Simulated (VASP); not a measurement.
**The (1 0 0) face of GaNi: what the settings do to the work function**

Aim: find which settings matter for a slab model of the (1 0 0) face of GaNi, and what they cost. The start is a cell from a database of measured crystal structures.

Main program and level: VASP 6.6.1; PBEsol, spin-polarised from a ferromagnetic start; plane waves and PAW (Ga_d, Ni_pv), in the first sound run; inputs show where later runs differ.

The database entry behind the starting cell differs from later determinations by our own check (about 0.2 % long), so it need not match the best structure at ambient conditions.

## 1. The structure

The cell holds 7 atoms: 4 Ga and 3 Ni. Cell: a = 2.886 Å, b = 2.886 Å, c = 23.658 Å, α = 90.0°, β = 90.0°, γ = 90.0°. It derives from GaNi. the (1 0 0) slab of GaNi, cut from the database cell. Vacuum lies along c.

Structure file:

```xyz
7
Lattice="2.8860 0.0000 0.0000 0.0000 2.8860 0.0000 0.0000 0.0000 23.6580" Properties=species:S:1:pos:R:3
Ga    0.0000    0.0000    7.5000
Ga    0.0000    0.0000   10.3860
Ga    0.0000    0.0000   13.2720
Ga    0.0000    0.0000   16.1580
Ni    1.4430    1.4430    8.9430
Ni    1.4430    1.4430   11.8290
Ni    1.4430    1.4430   14.7150
```

## 2. The base run

The base run sets the number that all others are held against.

Input file INCAR:

```
SYSTEM = Ga4Ni3
PREC = Normal
ENCUT = 450
EDIFF = 1E-06
NELM = 120
ISMEAR = 0
SIGMA = 0.05
LREAL = .FALSE.
ALGO = Normal
GGA = PS
NBANDS = 65
ISPIN = 2
MAGMOM = 0 0 0 0 1 1 1
LMAXMIX = 4
LORBIT = 11
LWAVE = .FALSE.
LCHARG = .FALSE.
KPAR = 4
IDIPOL = 3
LDIPOL = .TRUE.
DIPOL = 0.5 0.5 0.5
LVHAR = .TRUE.
LVACPOTAV = .TRUE.
NEDOS = 1500
```

Input file POSCAR:

```
Ga4Ni3
1.0
    2.8860000000      0.0000000000      0.0000000000
    0.0000000000      2.8860000000      0.0000000000
    0.0000000000      0.0000000000     23.6580000000
Ga Ni
4 3
Direct
    0.0000000000      0.0000000000      0.3170175000
    0.0000000000      0.0000000000      0.4390058300
    0.0000000000      0.0000000000      0.5609941700
    0.0000000000      0.0000000000      0.6829825000
    0.5000000000      0.5000000000      0.3780116700
    0.5000000000      0.5000000000      0.5000000000
    0.5000000000      0.5000000000      0.6219883300
```

Input file KPOINTS:

```
Automatic mesh
0
Gamma
9 9 1
0 0 0
```

The projector-augmented-wave data sets are Ga_d and Ni_pv (PBE family, release 64).

On the command line:

```console
> mpirun -np 4 vasp_std
```

The program printed:

```text
[banner, memory and clock lines left out]
running    4 mpi-ranks, on    1 nodes
 distrk:  each k-point on    1 cores,    4 groups
 distr:  one band on    1 cores,    1 groups

 POSCAR found type information on POSCAR GaNi
 POSCAR found :  2 types and       7 ions
|                                                                             |
|               ----> ADVICE to this user running VASP <----                  |
|                                                                             |
|     You enforced a specific xc type in the INCAR file but a different       |
|     [... a line on the potential file left out ...]
|     I HOPE YOU KNOW WHAT YOU ARE DOING!                                     |
|                                                                             |

 LDA part: xc-table for (Slater+PW92), standard interpolation
 POSCAR, INCAR and KPOINTS ok, starting setup
 FFT: planning ... GRIDC
 FFT: planning ... GRID_SOFT
 FFT: planning ... GRID
 WAVECAR not read
 entering main loop
       N       E                     dE             d eps       ncg     rms          rms(c)
DAV:   1     0.117244772619E+04    0.11724E+04   -0.52008E+04  4973   0.222E+03
DAV:   2     0.130297848061E+03   -0.10421E+04   -0.10009E+04  3916   0.742E+02
DAV:   3    -0.271227821730E+02   -0.15742E+03   -0.15276E+03  4469   0.234E+02
DAV:   4    -0.359821683965E+02   -0.88594E+01   -0.87845E+01  4658   0.571E+01
DAV:   5    -0.362456989813E+02   -0.26353E+00   -0.26331E+00  4920   0.102E+01    0.193E+01
DAV:   6    -0.400731159651E+02   -0.38274E+01   -0.50828E+01  4310   0.619E+01    0.307E+01
DAV:   7    -0.330033882426E+02    0.70697E+01   -0.14212E+01  4544   0.398E+01    0.710E+00
DAV:   8    -0.330009295911E+02    0.24587E-02   -0.39344E+00  5043   0.216E+01    0.802E+00
DAV:   9    -0.326625617882E+02    0.33837E+00   -0.14231E+00  4622   0.121E+01    0.309E+00
DAV:  10    -0.326757347915E+02   -0.13173E-01   -0.26633E-01  4465   0.384E+00    0.200E+00
DAV:  11    -0.327602354079E+02   -0.84501E-01   -0.12548E-01  4235   0.377E+00    0.170E+00
DAV:  12    -0.326301738767E+02    0.13006E+00   -0.40579E-01  4520   0.572E+00    0.166E+00
DAV:  13    -0.326182728684E+02    0.11901E-01   -0.98920E-02  4874   0.281E+00    0.777E-01
DAV:  14    -0.327062589539E+02   -0.87986E-01   -0.28451E-02  4063   0.214E+00    0.587E-01
DAV:  15    -0.328240303578E+02   -0.11777E+00   -0.35990E-02  4056   0.641E-01    0.386E-01
DAV:  16    -0.328723695439E+02   -0.48339E-01   -0.10466E-02  4182   0.454E-01    0.268E-01
DAV:  17    -0.329034771499E+02   -0.31108E-01   -0.10869E-02  4550   0.451E-01    0.202E-01
DAV:  18    -0.329136642087E+02   -0.10187E-01   -0.71812E-03  4386   0.370E-01    0.151E-01
DAV:  19    -0.329125994369E+02    0.10648E-02   -0.55145E-03  4199   0.285E-01    0.101E-01
DAV:  20    -0.329451938307E+02   -0.32594E-01   -0.14128E-03  4274   0.117E-01    0.933E-02
DAV:  21    -0.329771714060E+02   -0.31978E-01   -0.38262E-03  4037   0.149E-01    0.695E-02
DAV:  22    -0.330018280974E+02   -0.24657E-01   -0.96505E-04  4373   0.967E-02    0.566E-02
DAV:  23    -0.330296952523E+02   -0.27867E-01   -0.61027E-04  4220   0.766E-02    0.349E-02
DAV:  24    -0.330452485301E+02   -0.15553E-01   -0.36352E-04  4473   0.556E-02    0.181E-02
DAV:  25    -0.330468672004E+02   -0.16187E-02   -0.45901E-05  4341   0.340E-02    0.106E-02
DAV:  26    -0.330475565181E+02   -0.68932E-03   -0.11826E-05  3416   0.131E-02    0.828E-03
DAV:  27    -0.330477034051E+02   -0.14689E-03   -0.14320E-05  3346   0.124E-02    0.381E-03
DAV:  28    -0.330477275143E+02   -0.24109E-04   -0.26159E-06  2831   0.786E-03    0.222E-03
DAV:  29    -0.330477394086E+02   -0.11894E-04   -0.14001E-06  2709   0.526E-03    0.134E-03
DAV:  30    -0.330477434158E+02   -0.40072E-05   -0.33493E-07  2589   0.411E-03    0.792E-04
DAV:  31    -0.330477459689E+02   -0.25531E-05   -0.23309E-07  2571   0.319E-03    0.465E-04
DAV:  32    -0.330477475545E+02   -0.15856E-05   -0.22956E-07  2546   0.291E-03    0.263E-04
DAV:  33    -0.330477478052E+02   -0.25073E-06   -0.91530E-08  2533   0.236E-03
|                                                                             |
|           W    W    AA    RRRRR   N    N  II  N    N   GGGG   !!!           |
|           W    W   A  A   R    R  NN   N  II  NN   N  G    G  !!!           |
|           W    W  A    A  R    R  N N  N  II  N N  N  G       !!!           |
|           W WW W  AAAAAA  RRRRR   N  N N  II  N  N N  G  GGG   !            |
|           WW  WW  A    A  R   R   N   NN  II  N   NN  G    G                |
|           W    W  A    A  R    R  N    N  II  N    N   GGGG   !!!           |
|                                                                             |
|     Did not find any points to average over, which means that no vacuum     |
|     field-free region was found. Please increase the size of  your cell     |
|     in the dimension of the dipole correction to obtain accurate            |
|     workfunction values.                                                    |
|                                                                             |

   1 F= -.33047748E+02 E0= -.33045051E+02  d E =-.539415E-02  mag=    -0.0000
```

Elapsed: 47 s, on 4 MPI ranks of Intel Xeon 6975P-C (Granite Rapids), shared host; peak memory 1.4 GiB.

The logs omit lines about the potential files and the build; timing stands in the text.

Parts of OUTCAR (step 2):

```text
ion  position               nearest neighbor table
   1  0.000  0.000  0.317-   5 2.50   5 2.50   5 2.50   5 2.50   2 2.89
   2  0.000  0.000  0.439-   5 2.50   5 2.50   5 2.50   5 2.50   6 2.50   6 2.50   6 2.50   6 2.50
                             1 2.89   3 2.89
   3  0.000  0.000  0.561-   7 2.50   7 2.50   7 2.50   7 2.50   6 2.50   6 2.50   6 2.50   6 2.50
                             4 2.89   2 2.89
   4  0.000  0.000  0.683-   7 2.50   7 2.50   7 2.50   7 2.50   3 2.89
   5  0.500  0.500  0.378-   2 2.50   2 2.50   2 2.50   2 2.50   1 2.50   1 2.50   1 2.50   1 2.50

  LATTYP: Found a simple tetragonal cell.
 ALAT       =     2.8860000000
 C/A-ratio  =     8.1975051975

 Subroutine GETGRP returns: Found 16 space group operations
 (whereof 16 operations were pure point group operations)

The static configuration has the point symmetry D_4h.

 Found     15 irreducible k-points:

   k-points           NKPTS =     15   k-points in BZ     NKDIM =     15   number of bands    NBANDS=     65

   dimension x,y,z NGX =    16 NGY =   16 NGZ =  126
   dimension x,y,z NGXF=    32 NGYF=   32 NGZF=  252

   ENCUT  =  450.0 eV  33.07 Ry    5.75 a.u.   4.99  4.99 40.92*2*pi/ulx,y,z

   NELECT =     100.0000    total number of electrons

 k-points in reciprocal lattice and weights: Automatic mesh
   0.00000000  0.00000000  0.00000000       0.012
   0.11111111  0.00000000  0.00000000       0.049
   0.22222222  0.00000000  0.00000000       0.049
   0.33333333  0.00000000  0.00000000       0.049
   0.44444444  0.00000000  0.00000000       0.049
   0.11111111  0.11111111  0.00000000       0.049
   0.22222222  0.11111111  0.00000000       0.099
   0.33333333  0.11111111  0.00000000       0.099
   0.44444444  0.11111111  0.00000000       0.099
[...]
0.44444444  0.33333333  0.00000000       0.099
   0.44444444  0.44444444  0.00000000       0.049

 dipolmoment           0.000000      0.000000     -0.000000 electrons x Angstroem

 average (electrostatic) potential at core
       1 -68.8171       2 -68.9583       3 -68.9583       4 -68.8171       5 -85.6502
       6 -85.6164       7 -85.6502

 E-fermi :   1.2822

 spin component 1
 k-point     1 :       0.0000    0.0000    0.0000
  band No.  band energies     occupation
    ...
     46      -0.1028      1.00000
     47      -0.1028      1.00000
     48      -0.0600      1.00000
     49       0.5990      1.00000
     50       0.7557      1.00000
     51       2.0410      0.00000
     52       4.0745      0.00000
     53       5.4592      0.00000
     54       6.0069      0.00000
     55       6.6525      0.00000
    ...

 k-point     2 :       0.1111    0.0000    0.0000
  band No.  band energies     occupation
    ...
     46      -0.1976      1.00000
     47      -0.1449      1.00000
     48      -0.1252      1.00000
     49       0.6218      1.00000
     50       0.8877      1.00000
     51       2.2967      0.00000
     52       4.3578      0.00000
     53       4.9487      0.00000
     54       5.6765      0.00000
     55       5.9459      0.00000
    ...

 k-point     3 :       0.2222    0.0000    0.0000
  band No.  band energies     occupation
    ...
     46      -0.3864      1.00000
     47      -0.2541      1.00000
     48      -0.1514      1.00000
     49       0.6758      1.00000
     50       1.2337      0.91489
     51       2.4841      0.00000
     52       2.8334      0.00000
     53       3.2023      0.00000
     54       4.7212      0.00000
     55       5.2354      0.00000
    ...

 k-point     4 :       0.3333    0.0000    0.0000
  band No.  band energies     occupation
    ...
     46      -0.4644      1.00000
     47      -0.3076      1.00000
     48      -0.1365      1.00000
     49       0.7232      1.00000
     50       1.0787      1.00000
     51       1.3119      0.20068
     52       1.5385      0.00000
     53       1.8252      0.00000
     54       3.9371      0.00000
     55       4.5604      0.00000
    ...

 k-point     5 :       0.4444    0.0000    0.0000
  band No.  band energies     occupation
    ...
     49       0.6282      1.00000
     50       0.6939      1.00000
     51       0.7090      1.00000
     52       1.0381      1.00000
     53       1.0879      1.00000
     54       3.8751      0.00000
     55       4.7369      0.00000
     56       5.9381      0.00000
     57       6.5679      0.00000
     58       8.0471      0.00000
    ...

 k-point     6 :       0.1111    0.1111    0.0000
  band No.  band energies     occupation
    ...
     46      -0.2743      1.00000
     47      -0.2514      1.00000
     48      -0.1976      1.00000
     49       0.6539      1.00000
     50       1.0388      1.00000
     51       2.5560      0.00000
     52       4.6362      0.00000
     53       5.1439      0.00000
     54       5.3751      0.00000
     55       5.8952      0.00000
    ...

  Total       -2.7688676     -2.7688676     -0.2558072      0.0000000      0.0000000     -0.0000000
  in kB      -22.5134517    -22.5134517     -2.0799486      0.0000000      0.0000000     -0.0000000
  external PRESSURE =     -15.7022840 kB  Pullay stress =       0.0000000 kB

  energy-cutoff  :      450.00
  volume of cell :      197.05
      direct lattice vectors                 reciprocal lattice vectors
     2.886000000  0.000000000  0.000000000     0.346500347  0.000000000  0.000000000
     0.000000000  2.886000000  0.000000000     0.000000000  0.346500347  0.000000000
     0.000000000  0.000000000 23.658000000     0.000000000  0.000000000  0.042269000

 POSITION                                       TOTAL-FORCE (eV/Angst)
 -----------------------------------------------------------------------------------
      0.00000      0.00000      7.50000         0.000000      0.000000     -0.082531
      0.00000      0.00000     10.38600         0.000000     -0.000000     -0.030666
      0.00000      0.00000     13.27200        -0.000000     -0.000000      0.030666
      0.00000      0.00000     16.15800        -0.000000     -0.000000      0.082531
      1.44300      1.44300      8.94300        -0.000000      0.000000      0.086067
      1.44300      1.44300     11.82900         0.000000     -0.000000      0.000000
      1.44300      1.44300     14.71500         0.000000     -0.000000     -0.086067
 -----------------------------------------------------------------------------------
    total drift:                                0.000000      0.000000      0.000000

  FREE ENERGIE OF THE ION-ELECTRON SYSTEM (eV)
  ---------------------------------------------------
  free  energy   TOTEN  =       -33.0477478052 eV

  energy  without entropy=      -33.0423536511  energy(sigma->0) =      -33.04505073

 vacuum level on the upper side and lower side of the slab         5.733         5.733

 total charge
# of ion       s       p       d       tot
------------------------------------------
    1        0.939   0.676   9.978  11.593
    2        0.845   0.869  10.041  11.754
    3        0.845   0.869  10.041  11.754
    4        0.939   0.676   9.978  11.593
    5        0.288   6.213   8.103  14.604
    6        0.278   6.219   8.114  14.611
    7        0.288   6.213   8.103  14.604
--------------------------------------------------
tot          4.421  21.735  64.358  90.514

 magnetization (x)
# of ion       s       p       d       tot
------------------------------------------
    1       -0.000  -0.000  -0.000  -0.000
    2       -0.000   0.000   0.000  -0.000
    3       -0.000   0.000   0.000  -0.000
    4       -0.000  -0.000  -0.000  -0.000
    5       -0.000  -0.000  -0.000  -0.000
    6       -0.000  -0.000   0.000   0.000
    7       -0.000  -0.000  -0.000  -0.000
--------------------------------------------------
tot         -0.000  -0.000  -0.000  -0.000

[... 6 further parts left out ...]
```

The moments of the start collapse, so the state is non-magnetic; other starts or orders were not tried. LASPH is off, so gradient terms of the non-spherical density inside the spheres are left out; for open d or f shells this can shift gaps and moments. The PAW data sets were made with PBE, which is usual practice but a small mismatch for other functionals.

Numbers from this step:

```yaml
electronic_cycles: 33
electrons: 100
free_energy_toten: -33.05 eV
energy_at_zero_smearing: -33.05 eV
fermi_energy: 1.282 eV
metallic: yes
dipole_moment: 0, 0, 0 e·Å
vacuum_levels: 5.733, 5.733 eV
work_functions_of_the_upper_and_lower_face: 4.451, 4.451 eV
highest_filled_level_below_the_vacuum: 4.451 eV
```

The spin moment in the PAW sphere vanishes on all atoms.

The planar average of the electrostatic potential oscillates, so the rows of the table below give means over windows of 1 Å about each position, cut where the curve ends. Its maxima inside the range that stand out by 2 % of the span (Å: eV): 8.3: -6.15, 9.6: -6.09, 11.2: -6.12, 12.5: -6.12, 14.1: -6.09, 15.4: -6.15. Its minima: 7.5: -11.1, 8.9: -10.3, 10.4: -11.4, 11.8: -10.2, 13.2: -11.4, 14.7: -10.3, 16.1: -11.1.

Zero at the Fermi level. Table of planar average of the electrostatic potential by height; means over each step:

height (Å), planar average of the electrostatic potential (eV) and a bar from the least value:
```
        0        4.5 ##############################
        1        4.5 ##############################
        2        4.5 ##############################
        3        4.5 ##############################
        4        4.4 ##############################
        5        4.4 ##############################
        6        3.2 ###########################
        7       -5.7 ########
        8       -8.3 ###
        9       -8.7 ##
       10       -8.9 #
       11       -8.0 ###
       12       -8.6 ##
       13       -9.5 
       14       -7.7 ####
       15       -8.3 ###
       16       -9.6 
       17       -1.4 #################
       18        3.9 #############################
       19        4.4 ##############################
       20        4.4 ##############################
       21        4.5 ##############################
       22        4.5 ##############################
       23        4.5 ##############################
```

Density of states in the PAW spheres, an atom over height of the layer and energy from the Fermi level.

Values in states/eV, 22 rows by 7 columns, each cell a mean:
```
0.45 0.56 0.19 0.40 0.19 0.56 0.45
0.43 0.95 0.20 0.80 0.20 0.95 0.43
0.29 1.70 0.12 1.45 0.12 1.70 0.29
0.07 0.60 0.04 0.71 0.04 0.60 0.07
0.07 1.22 0.05 1.41 0.05 1.22 0.07
0.11 4.70 0.14 5.43 0.14 4.70 0.11
0.11 4.29 0.18 4.26 0.18 4.29 0.11
0.18 2.32 0.14 2.37 0.14 2.32 0.18
0.33 2.52 0.26 2.18 0.26 2.52 0.33
0.27 1.32 0.27 1.04 0.27 1.32 0.27
0.19 0.85 0.33 0.85 0.33 0.85 0.19
0.09 0.36 0.24 0.52 0.24 0.36 0.09
0.06 0.23 0.23 0.41 0.23 0.23 0.06
0.10 0.18 0.14 0.20 0.14 0.18 0.10
0.21 0.21 0.17 0.16 0.17 0.21 0.21
0.12 0.13 0.12 0.10 0.12 0.13 0.12
0.28 0.17 0.21 0.18 0.21 0.17 0.28
0.24 0.14 0.21 0.12 0.21 0.14 0.24
0.18 0.06 0.11 0.05 0.11 0.06 0.18
0.17 0.08 0.24 0.08 0.24 0.08 0.17
0.26 0.08 0.20 0.07 0.20 0.08 0.26
0.13 0.04 0.20 0.06 0.20 0.04 0.13
```
Columns: height of the layer (Å) from 7.5 to 16.2; rows upwards: energy from the Fermi level (eV) from -7.9 to 0.5.

Force by atom:

| atom | x (eV/Å) | y (eV/Å) | z (eV/Å) | size |
| --- | --- | --- | --- | --- |
| Ga1 | 0.0000 | 0.0000 | -0.0825 | 0.0825 |
| Ga2 | 0.0000 | 0.0000 | -0.0307 | 0.0307 |
| Ga3 | 0.0000 | 0.0000 | 0.0307 | 0.0307 |
| Ga4 | 0.0000 | 0.0000 | 0.0825 | 0.0825 |
| Ni5 | 0.0000 | 0.0000 | 0.0861 | 0.0861 |
| Ni6 | 0.0000 | 0.0000 | 0.0000 | 0.0000 |
| Ni7 | 0.0000 | 0.0000 | -0.0861 | 0.0861 |

The highest filled level lies 4.45 eV below the vacuum at the upper face.

The map of layer states is cut here 0.5 eV above the Fermi level, so it leaves out the states above that.

[end of part 1 of 6]

[Lines on the potential files, build, host, timing and source positions are cut from VASP's logs without a mark.]

[Logs are printed without paths, hosts, clocks, repeated set-up lines and the standing remarks that a program may print on its own settings, such as how far it seeks lower states.]

[Hosts, paths, dates, database ids (printed as entryN), source tags and the programs' standing remarks are cut or masked in the printed files.]

[Runs that stopped without an error message from VASP are left out.]

[In band tables of VASP the shares of atoms and orbitals are scaled to a sum of 1 inside the atoms' spheres.]
